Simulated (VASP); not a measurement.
# Mg3Zn (Pm-3m) in VASP: further runs, part 2 of 2

VASP 6.6.1.

### 3 Single point, PBEsol

Contents of INCAR:

```
SYSTEM = Mg3Zn
  PREC = Accurate
  ENCUT = 600
  EDIFF = 1E-6
  ISMEAR = 1
  SIGMA = 0.1
  LREAL = .FALSE.
  LASPH = .TRUE.
  NELM = 120
  ALGO = Normal
  ISIF = 2
  LWAVE = .FALSE.
  LCHARG = .FALSE.
  GGA = PS
  NBANDS = 17
  GGA_COMPAT = .FALSE.
```

Contents of KPOINTS:

```
regular mesh
0
G
  6 6 6
  0 0 0
```

Contents of POSCAR:

```
Mg3Zn
1.0
    4.2755170000      0.0000000000      0.0000000000
    0.0000000000      4.2755170000      0.0000000000
    0.0000000000      0.0000000000      4.2755170000
Mg Zn
3 1
Direct
    0.5000000000      0.5000000000      0.0000000000
    0.5000000000      0.0000000000      0.5000000000
    0.0000000000      0.5000000000      0.5000000000
    0.0000000000      0.0000000000      0.0000000000
```

Potentials or basis: VASP PAW PBE potentials, release 64 (Mg, Zn).

Command:

```console
> cat potpaw_PBE.64/Mg/POTCAR potpaw_PBE.64/Zn/POTCAR > POTCAR
> mpirun -np 1 vasp_std > vasp.out
```

OUTCAR:

```text
SYSTEM = Mg3Zn
   PREC = Accurate
   ENCUT = 600
   EDIFF = 1E-6
   ISMEAR = 1
   LREAL = .FALSE.
   LASPH = .TRUE.
   NELM = 120
   ISIF = 2
   GGA = PS

 ion  position               nearest neighbor table
   1  0.500  0.500  0.000-   2 3.02   3 3.02   4 3.02   2 3.02   3 3.02   2 3.02   4 3.02   2 3.02
                             3 3.02   4 3.02   3 3.02   4 3.02
   2  0.500  0.000  0.500-   1 3.02   3 3.02   4 3.02   1 3.02   4 3.02   1 3.02   3 3.02   1 3.02
                             3 3.02   4 3.02   4 3.02   3 3.02
   3  0.000  0.500  0.500-   1 3.02   2 3.02   4 3.02   1 3.02   4 3.02   2 3.02   4 3.02   4 3.02
                             1 3.02   2 3.02   1 3.02   2 3.02
   4  0.000  0.000  0.000-   1 3.02   2 3.02   3 3.02   2 3.02   3 3.02   1 3.02   3 3.02   3 3.02
                             1 3.02   2 3.02   2 3.02   1 3.02

  LATTYP: Found a simple cubic cell.
 ALAT       =     4.2755170000

  Lattice vectors:

 A1 = (   4.2755170000,   0.0000000000,   0.0000000000)
 A2 = (   0.0000000000,   4.2755170000,   0.0000000000)
 A3 = (   0.0000000000,   0.0000000000,   4.2755170000)

Analysis of symmetry for initial positions (statically):
=====================================================================
 Subroutine PRICEL returns:
 Original cell was already a primitive cell.

 Routine SETGRP: Setting up the symmetry group for a
 simple cubic supercell.

 Subroutine GETGRP returns: Found 48 space group operations
 (whereof 48 operations were pure point group operations)
 out of a pool of 48 trial point group operations.

The static configuration has the point symmetry O_h .

Analysis of symmetry for dynamics (positions and initial velocities):
=====================================================================
 Subroutine PRICEL returns:
 Original cell was already a primitive cell.

 Routine SETGRP: Setting up the symmetry group for a
 simple cubic supercell.

 Subroutine GETGRP returns: Found 48 space group operations
 (whereof 48 operations were pure point group operations)
 out of a pool of 48 trial point group operations.

The dynamic configuration has the point symmetry O_h .
[... 121 lines left out ...]
  Thomas-Fermi vector in A             =   2.136038
   LORBIT       =      0    0 simple, 1 ext, 2 COOP (PROOUT), +10 PAW based schemes
   GGA     = PS    functional components
   LHFCALC =     F    Hartree Fock is set to
   AEXX    =    0.0000 exact exchange contribution
   IVDW    =     0    specifies the selected vdW correction
   LEPSILON=     F    determine dielectric tensor
   LRPA    =     F    only Hartree local field effects (RPA)
 non-spin polarized calculation
 Methfessel and Paxton  Order N= 1 SIGMA  =   0.10
  energy-cutoff  :      600.00
  volume of cell :       78.16
 maximum number of plane-waves:      2629
 NGX is ok and might be reduce to    36
   NGX = 17   NGY = 17   NGZ = 17

 number of electron      17.9999997 magnetization

 Free energy of the ion-electron system (eV)
  ---------------------------------------------------
  ext. energy  EPLUGINS =         0.00000000
  ---------------------------------------------------
  free energy    TOTEN  =        -6.77497224 eV

  energy without entropy =       -6.77346647  energy(sigma->0) =       -6.77447032

 E-fermi :   2.8398     XC(G=0):  -9.3950

 val. band max:        2.8103725018   @ k =   0.3333   0.3333   0.1667
 cond. band min:       2.8530763766   @ k =   0.1667   0.0000   0.0000
 fundamental gap:      0.0427038748
 Fermi energy:         2.8397731087

 k-point     1 :       0.0000    0.0000    0.0000
  band No.  band energies     occupation
      1      -4.9776      2.00000
      2      -4.2151      2.00000
      3      -4.2151      2.00000
      4      -4.1487      2.00000
      5      -4.1487      2.00000
      6      -4.1487      2.00000
[... 377 lines left out ...]
      4      -4.0963      2.00000
      5      -4.0963      2.00000
      6      -0.1568      2.00000
[... 9 lines left out ...]
     16      15.3440      0.00000
     17      15.6457      0.00000

------------------------ aborting loop because EDIFF is reached ----------------------------------------

  FORCE on cell =-STRESS in cart. coord.  units (eV):
  Direction    XX          YY          ZZ          XY          YZ          ZX
  --------------------------------------------------------------------------------------
  -------------------------------------------------------------------------------------
  Total        0.2266705      0.2266705      0.2266705      0.0000000     -0.0000000      0.0000000
  in kB        4.6466470      4.6466470      4.6466470      0.0000000     -0.0000000      0.0000000
  external PRESSURE =       4.6466470 kB  Pullay stress =       0.0000000 kB

 VOLUME and BASIS-vectors are now :
 -----------------------------------------------------------------------------
  energy-cutoff  :      600.00
  volume of cell :       78.16
      direct lattice vectors                 reciprocal lattice vectors
     4.275517000  0.000000000  0.000000000     0.233889843  0.000000000  0.000000000
     0.000000000  4.275517000  0.000000000     0.000000000  0.233889843  0.000000000
     0.000000000  0.000000000  4.275517000     0.000000000  0.000000000  0.233889843

 POSITION                                       TOTAL-FORCE (eV/Angst)
 -----------------------------------------------------------------------------------
      2.13776      2.13776      0.00000         0.000000      0.000000      0.000000
      2.13776      0.00000      2.13776         0.000000      0.000000      0.000000
      0.00000      2.13776      2.13776         0.000000      0.000000      0.000000
      0.00000      0.00000      0.00000         0.000000      0.000000      0.000000
 -----------------------------------------------------------------------------------
    total drift:                                0.000000     -0.000000     -0.000000

  FREE ENERGIE OF THE ION-ELECTRON SYSTEM (eV)
  ---------------------------------------------------
  free  energy   TOTEN  =        -6.7749722420 eV

  energy  without entropy=       -6.7734664691  energy(sigma->0) =       -6.77447032
```

stdout:

```text
POSCAR found type information on POSCAR MgZn
 POSCAR found :  2 types and       4 ions
 scaLAPACK will be used
 -----------------------------------------------------------------------------
|                                                                             |
|                                                                             |
|     You enforced a specific xc type in the INCAR file but a different       |
|     I HOPE YOU KNOW WHAT YOU ARE DOING!                                     |
|                                                                             |
 -----------------------------------------------------------------------------

 LDA part: xc-table for (Slater+PW92), standard interpolation
 POSCAR, INCAR and KPOINTS ok, starting setup
 FFT: planning ... GRIDC
 FFT: planning ... GRID_SOFT
 FFT: planning ... GRID
 WAVECAR not read
 entering main loop
```

Run time: 26 s. Hardware: 1 thread of Intel Xeon 8259CL, shared host; peak memory 0.22 GiB.

What came out:

* Free energy: -6.7750 eV
* Pressure: 0.5 GPa
* Band gap on the k mesh: zero (bands 9 and 10 overlap by 3.31 eV)

Caveat: the PAW data sets were made with another functional, which shifts forces and pressure a little.

The gap in the log of VASP goes by the Fermi energy; the results here count the filled bands.